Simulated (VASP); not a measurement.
Here is a VASP 6.6.1 calculation.

The input INCAR:

```
SYSTEM = Cs2O
ALGO = Normal
DIPOL = 0.5 0.5 0.485
EDIFF = 1E-6
ENCUT = 520
GGA = PE
IDIPOL = 3
ISIF = 2
ISMEAR = 0
LASPH = .TRUE.
LCHARG = .TRUE.
LDIPOL = .TRUE.
LELF = .TRUE.
LREAL = .FALSE.
LVACPOTAV = .TRUE.
LVHAR = .TRUE.
LWAVE = .FALSE.
NBANDS = 19
NELM = 80
PREC = Accurate
SIGMA = 0.1
```

KPOINTS

```
k-points
0
G
  5 5 1
  0 0 0
```

Contents of POSCAR:

```
Cs2O
1.0
    5.5279056150      0.0000000000      0.0000000000
    0.2312776588      5.5230653747      0.0000000000
    0.0000000000      0.0000000000     22.8261769052
Cs O
2 1
Direct
    0.5000000000      0.5000000000      0.3723794849
    0.0000000000      0.0000000000      0.5400018127
    0.2500000000      0.2500000000      0.5439300902
```

Potentials or basis: VASP PAW PBE potentials, release 64 (Cs_sv, O).

The run is started by

```bash
$ cat potpaw_PBE.64/Cs_sv/POTCAR potpaw_PBE.64/O/POTCAR > POTCAR
$ mpirun -np 1 vasp_std > vasp.out
```

Question: Estimate the band gap on the k mesh.

Answer: None (metal or under the smearing width).

Question: What does it give for the largest force?

Answer: 3.958 eV/Å.

Question: Estimate the work function of the upper face.

Answer: 4.25 eV.

Question: Predict the work function of the lower face.

Answer: 2.24 eV.

Forces on the atoms (eV/Å):
```
Cs  -0.064 -0.062  0.321
Cs  -2.783 -2.668  0.003
O    2.847  2.730 -0.324
```

The run has no spin-orbit coupling, so splittings on Cs are missing.

The PBE single point behind this (3 atoms in its input) took 3.6 min (wall time) on one MPI rank of Intel Xeon 6975P-C (Granite Rapids). The host was shared with other jobs.
